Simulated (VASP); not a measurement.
# Rb2PdC2 (P-3m1) in VASP: a series of runs

The runs below take Rb2PdC2 through single point, with r2SCAN.

Everything below comes from runs of VASP 6.6.1. Logs are shortened: lines on timing, memory, paths and dates and some standing lists are left out, and cuts for length are marked.

## Step 1: The cell of the first run

Symmetry: P-3m1, No. 164, trigonal system. Conventional cell: a = 5.358 Å, b = 5.358 Å, c = 5.289 Å, α = 90.00°, β = 90.00°, γ = 120.00°. Rb (site symmetry 3m) has 6 C at 3.14 to 3.58 Å and 3 Pd at 3.42 Å and 3 Rb at 3.89 Å within 4.1 Å. Within 2.7 Å of Pd (site symmetry -3m) lie 2 C at 2.01 Å. Within 1.7 Å of C (site symmetry 3m) lie 1 C at 1.26 Å.

## Step 2: Single point, r2SCAN

File POSCAR:

```
Rb2PdC2
1.0
    5.3580996900      0.0000000000      0.0000000000
   -2.6790498450      4.6402504475      0.0000000000
    0.0000000000      0.0000000000      5.2888000000
Rb Pd C
2 1 2
Direct
    0.3333333333      0.6666666667      0.2775000000
    0.6666666667      0.3333333333      0.7225000000
    0.0000000000      0.0000000000      0.0000000000
    0.0000000000      0.0000000000      0.3809000000
    0.0000000000      0.0000000000      0.6191000000
```

File INCAR.step1:

```
  PREC = Accurate
  ENCUT = 520
  ISMEAR = 0
  SIGMA = 0.1
  LREAL = False
  LASPH = True
  NELM = 100
  NBANDS = 26
  GGA = PE
  ALGO = Normal
  EDIFF = 1E-4
  LWAVE = True
  LCHARG = False
```

File INCAR.step2:

```
  PREC = Accurate
  ENCUT = 520
  EDIFF = 1E-7
  ISMEAR = 0
  SIGMA = 0.1
  LREAL = False
  LASPH = True
  NELM = 100
  ALGO = Normal
  ISIF = 2
  LWAVE = False
  LCHARG = True
  METAGGA = R2SCAN
  LMIXTAU = True
  LELF = True
  LVHAR = True
  NBANDS = 26
  ISTART = 1
```

File KPOINTS:

```
regular mesh
0
Gamma
  6 6 4
```

Potentials or basis: VASP PAW PBE potentials, release 64 (Rb_sv, Pd, C).

Run with:

```
> cat potpaw_PBE.64/Rb_sv/POTCAR potpaw_PBE.64/Pd/POTCAR potpaw_PBE.64/C/POTCAR > POTCAR
> cp INCAR.step1 INCAR
> mpirun -np 1 vasp_std > vasp.out
> cp INCAR.step2 INCAR
> mpirun -np 1 vasp_std > vasp.out
```

OUTCAR:

```text
PREC = Accurate
   ENCUT = 520
   EDIFF = 1E-7
   ISMEAR = 0
   LREAL = False
   LASPH = True
   NELM = 100
   ISIF = 2
   METAGGA = R2SCAN
   ISTART = 1

 ion  position               nearest neighbor table
   1  0.333  0.667  0.278-   4 3.14   4 3.14   4 3.14   3 3.42   3 3.42   3 3.42   5 3.58   5 3.58
                             5 3.58   2 3.89   2 3.89   2 3.89   2 4.26   2 4.26   2 4.26
   2  0.667  0.333  0.722-   5 3.14   5 3.14   5 3.14   3 3.42   3 3.42   3 3.42   4 3.58   4 3.58
                             4 3.58   1 3.89   1 3.89   1 3.89   1 4.26   1 4.26   1 4.26
   3  0.000  0.000  0.000-   4 2.01   5 2.01   1 3.42   2 3.42   1 3.42   2 3.42   2 3.42   1 3.42

   4  0.000  0.000  0.381-   5 1.26   3 2.01   1 3.14   1 3.14   1 3.14   2 3.58   2 3.58   2 3.58

   5  0.000  0.000  0.619-   4 1.26   3 2.01   2 3.14   2 3.14   2 3.14   1 3.58   1 3.58   1 3.58

  LATTYP: Found a hexagonal cell.
 ALAT       =     5.3580996900
 C/A-ratio  =     0.9870663679

  Lattice vectors:

 A1 = (   5.3580996900,   0.0000000000,   0.0000000000)
 A2 = (  -2.6790498450,   4.6402504475,   0.0000000000)
 A3 = (   0.0000000000,   0.0000000000,   5.2888000000)

Analysis of symmetry for initial positions (statically):
=====================================================================
 Subroutine PRICEL returns:
 Original cell was already a primitive cell.

 Routine SETGRP: Setting up the symmetry group for a
 hexagonal supercell.

 Subroutine GETGRP returns: Found 12 space group operations
 (whereof 12 operations were pure point group operations)
 out of a pool of 24 trial point group operations.

The static configuration has the point symmetry D_3d.

Analysis of symmetry for dynamics (positions and initial velocities):
=====================================================================
 Subroutine PRICEL returns:
 Original cell was already a primitive cell.

 Routine SETGRP: Setting up the symmetry group for a
 hexagonal supercell.

 Subroutine GETGRP returns: Found 12 space group operations
 (whereof 12 operations were pure point group operations)
 out of a pool of 24 trial point group operations.

The dynamic configuration has the point symmetry D_3d.

 Subroutine INISYM returns: Found 12 space group operations
 (whereof 12 operations are pure point group operations),
 and found     1 'primitive' translations

----------------------------------------------------------------------------------------

                                     Primitive cell

  volume of cell :     131.4950

  direct lattice vectors                    reciprocal lattice vectors
     5.358099690  0.000000000  0.000000000     0.186633332  0.107752805  0.000000000
    -2.679049845  4.640250447  0.000000000     0.000000000  0.215505609  0.000000000
     0.000000000  0.000000000  5.288800000     0.000000000  0.000000000  0.189078808

  length of vectors
     5.358099690  5.358099690  5.288800000     0.215505609  0.215505609  0.189078808

  position of ions in fractional coordinates (direct lattice)
     0.333333333  0.666666667  0.277500000
     0.666666667  0.333333333  0.722500000
     0.000000000  0.000000000  0.000000000
     0.000000000  0.000000000  0.380900000
     0.000000000  0.000000000  0.619100000

  ion indices of the primitive-cell ions
   primitive index   ion index
                 1           1
                 2           2
                 3           3
                 4           4
                 5           5

----------------------------------------------------------------------------------------

 KPOINTS: regular mesh

Automatic generation of k-mesh.
 Grid dimensions read from file:
 generate k-points for:    6    6    4

 Generating k-lattice:

  Cartesian coordinates                     Fractional coordinates (reciprocal lattice)
     0.031105555  0.017958801  0.000000000     0.166666667  0.000000000  0.000000000
     0.000000000  0.035917602  0.000000000     0.000000000  0.166666667  0.000000000
     0.000000000  0.000000000  0.047269702     0.000000000  0.000000000  0.250000000

  Length of vectors
     0.035917602  0.035917602  0.047269702

  Shift w.r.t. Gamma in fractional coordinates (k-lattice)
     0.000000000  0.000000000  0.000000000

 Subroutine IBZKPT returns following result:
 ===========================================

 Found     24 irreducible k-points:

 Following reciprocal coordinates:
            Coordinates               Weight
  0.000000  0.000000  0.000000      1.000000
  0.166667  0.000000  0.000000      6.000000
  0.333333  0.000000  0.000000      6.000000
  0.500000 -0.000000  0.000000      3.000000
  0.166667  0.166667  0.000000      6.000000
  0.333333  0.166667  0.000000     12.000000
[... 16 lines left out ...]
  0.333333  0.166667  0.500000     12.000000
  0.333333  0.333333  0.500000      2.000000
   k-points           NKPTS =     24   k-points in BZ     NKDIM =     24   number of bands    NBANDS=     26
   number of dos      NEDOS =    301   number of ions     NIONS =      5
   total plane-waves  NPLWV =  64000
   dimension x,y,z NGX =    40 NGY =   40 NGZ =   40
   dimension x,y,z NGXF=    80 NGYF=   80 NGZF=   80
   ions per type =               2   1   2
   NGX,Y,Z   is equivalent  to a cutoff of  12.41, 12.41, 12.57 a.u.
   NGXF,Y,Z  is equivalent  to a cutoff of  24.82, 24.82, 25.15 a.u.
 SYSTEM =  unknown system
   PREC   = accura    normal or accurate (medium, high low for compatibility)
   ISTART =      1    job   : 0-new  1-cont  2-samecut
   ICHARG =      0    charge: 1-file 2-atom 10-const
   ISPIN  =      1    spin polarized calculation?
   LNONCOLLINEAR =      F non collinear calculations
   LSORBIT =      F    spin-orbit coupling
   LASPH  =      T    aspherical Exc in radial PAW
   ENCUT  =  520.0 eV  38.22 Ry    6.18 a.u.   9.96  9.96  9.83*2*pi/ulx,y,z
   NELM   =    100;   NELMIN=  2; NELMDL=  0     # of ELM steps
   EDIFF  = 0.1E-06   stopping-criterion for ELM
   LREAL  =      F    real-space projection
   EDIFFG = 0.1E-05   stopping-criterion for IOM
   NSW    =      0    number of steps for IOM
   IBRION =     -1    ionic relax: 0-MD 1-quasi-New 2-CG
   NFREE  =      0    steps in history (QN), initial steepest desc. (CG)
   ISIF   =      2    stress and relaxation
   ISYM   =      2    0-nonsym 1-usesym 2-fastsym
   POTIM  = 0.5000    time-step for ionic-motion
   TEBEG  =    0.0;   TEEND  =   0.0 temperature during run
   PSTRESS=    0.0 pullay stress
   NELECT =      36.0000    total number of electrons
   NUPDOWN=      -1.0000    fix difference up-down
   EMIN   =  10.00;   EMAX   =-10.00  energy-range for DOS
   EFERMI =   0.00;   METHOD = LEGACY
   ISMEAR =     0;   SIGMA  =   0.10  broadening in eV -4-tet -1-fermi 0-gaus
   EFERMI_NEDOS =   21; number of points for ismear=-14 and -15
   IALGO  =     38    algorithm
   IMIX   =      4    mixing-type and parameters
     AMIX     =   0.40;   BMIX     =  1.00
     AMIX_MAG =   1.60;   BMIX_MAG =  1.00
  volume/ion in A,a.u.               =      26.30       177.47
  Fermi-wavevector in a.u.,A,eV,Ry     =   1.063015  2.008806 15.374583  1.130000
  Thomas-Fermi vector in A             =   2.198485
   LORBIT       =      0    0 simple, 1 ext, 2 COOP (PROOUT), +10 PAW based schemes
   METAGGA = R2SCAN    functional components
   LHFCALC =     F    Hartree Fock is set to
   AEXX    =    0.0000 exact exchange contribution
   IVDW    =     0    specifies the selected vdW correction
   LEPSILON=     F    determine dielectric tensor
   LRPA    =     F    only Hartree local field effects (RPA)
 non-spin polarized calculation
 Gauss-broadening in eV      SIGMA  =   0.10
  energy-cutoff  :      520.00
  volume of cell :      131.50
 maximum number of plane-waves:      3558
   NGX = 19   NGY = 19   NGZ = 19

 number of electron      36.0000003 magnetization

 Free energy of the ion-electron system (eV)
  ---------------------------------------------------
  ext. energy  EPLUGINS =         0.00000000
  ---------------------------------------------------
  free energy    TOTEN  =       -70.89109195 eV

  energy without entropy =      -70.89109195  energy(sigma->0) =      -70.89109195

 E-fermi :   1.7461     XC(G=0):  -8.6090

 val. band max:        1.2369607738   @ k =   0.5000  -0.0000   0.5000
 cond. band min:       2.9924432818   @ k =   0.5000  -0.0000   0.5000
 fundamental gap:      1.7554825079
 Fermi energy:         1.7461021532

 k-point     1 :       0.0000    0.0000    0.0000
  band No.  band energies     occupation
      1     -26.6721      2.00000
      2     -26.5945      2.00000
      3     -12.7559      2.00000
      4     -10.4622      2.00000
      5     -10.3096      2.00000
      6     -10.3096      2.00000
[... 18 lines left out ...]
     25       7.6569      0.00000
     26       7.6569      0.00000

 k-point     2 :       0.1667    0.0000    0.0000
  band No.  band energies     occupation
      1     -26.6670      2.00000
      2     -26.5987      2.00000
      3     -12.7772      2.00000
      4     -10.4499      2.00000
      5     -10.3314      2.00000
      6     -10.3175      2.00000
[... 18 lines left out ...]
     25       7.8104      0.00000
     26       8.2646      0.00000

 k-point     3 :       0.3333    0.0000    0.0000
  band No.  band energies     occupation
      1     -26.6542      2.00000
      2     -26.6098      2.00000
      3     -12.8206      2.00000
      4     -10.4196      2.00000
      5     -10.3690      2.00000
      6     -10.2863      2.00000
[... 572 lines left out ...]
 k-point    23 :       0.3333    0.1667    0.5000
  band No.  band energies     occupation
      1     -26.6373      2.00000
      2     -26.6244      2.00000
      3     -12.7199      2.00000
      4     -10.5136      2.00000
      5     -10.4703      2.00000
      6     -10.2049      2.00000
[... 18 lines left out ...]
     25       7.2259      0.00000
     26       7.6485      0.00000

 k-point    24 :       0.3333    0.3333    0.5000
  band No.  band energies     occupation
      1     -26.6306      2.00000
      2     -26.6306      2.00000
      3     -12.7280      2.00000
      4     -10.5154      2.00000
      5     -10.5154      2.00000
      6     -10.1854      2.00000
[... 18 lines left out ...]
     25       7.1372      0.00000
     26       7.4383      0.00000

------------------------ aborting loop because EDIFF is reached ----------------------------------------

  FORCE on cell =-STRESS in cart. coord.  units (eV):
  Direction    XX          YY          ZZ          XY          YZ          ZX
  --------------------------------------------------------------------------------------
  -------------------------------------------------------------------------------------
  Total        0.2165036      0.2165036     -0.1210652      0.0000000     -0.0000000     -0.0000000
  in kB        2.6379490      2.6379490     -1.4750973      0.0000000     -0.0000000     -0.0000000
  external PRESSURE =       1.2669336 kB  Pullay stress =       0.0000000 kB

 VOLUME and BASIS-vectors are now :
 -----------------------------------------------------------------------------
  energy-cutoff  :      520.00
  volume of cell :      131.50
      direct lattice vectors                 reciprocal lattice vectors
     5.358099690  0.000000000  0.000000000     0.186633332  0.107752805  0.000000000
    -2.679049845  4.640250447  0.000000000     0.000000000  0.215505609  0.000000000
     0.000000000  0.000000000  5.288800000     0.000000000  0.000000000  0.189078808

 POSITION                                       TOTAL-FORCE (eV/Angst)
 -----------------------------------------------------------------------------------
     -0.00000      3.09350      1.46764         0.000000     -0.000000      0.037060
      2.67905      1.54675      3.82116        -0.000000      0.000000     -0.037060
      0.00000      0.00000      0.00000         0.000000      0.000000      0.000000
      0.00000      0.00000      2.01450        -0.000000     -0.000000     -0.380277
      0.00000      0.00000      3.27430         0.000000      0.000000      0.380277
 -----------------------------------------------------------------------------------
    total drift:                                0.000000     -0.000000      0.000000

  FREE ENERGIE OF THE ION-ELECTRON SYSTEM (eV)
  ---------------------------------------------------
  free  energy   TOTEN  =       -70.8910919491 eV

  energy  without entropy=      -70.8910919491  energy(sigma->0) =      -70.89109195
```

It took 8.5 min on 1 thread of Oxide Virtual Turin-like, shared host; peak memory 0.27 GiB.

What came out:

- Free energy: -70.8911 eV
- Pressure: 0.1 GPa
- Largest force: 0.380 eV/Å
- Band gap on the k mesh: 1.76 eV, direct

Forces on the atoms (eV/Å):
```
Rb   0.000  0.000  0.037
Rb   0.000  0.000 -0.037
Pd   0.000  0.000  0.000
C    0.000  0.000 -0.380
C    0.000  0.000  0.380
```

Stress tensor (GPa, compression positive):
```
 0.26  0.00  0.00
 0.00  0.26  0.00
 0.00  0.00 -0.15
```

Caveat: the PAW data sets were made with another functional, which shifts forces and pressure a little. r2SCAN opens gaps a little over a GGA but as a rule still falls short of measured ones.

[end of part 1 of 2]
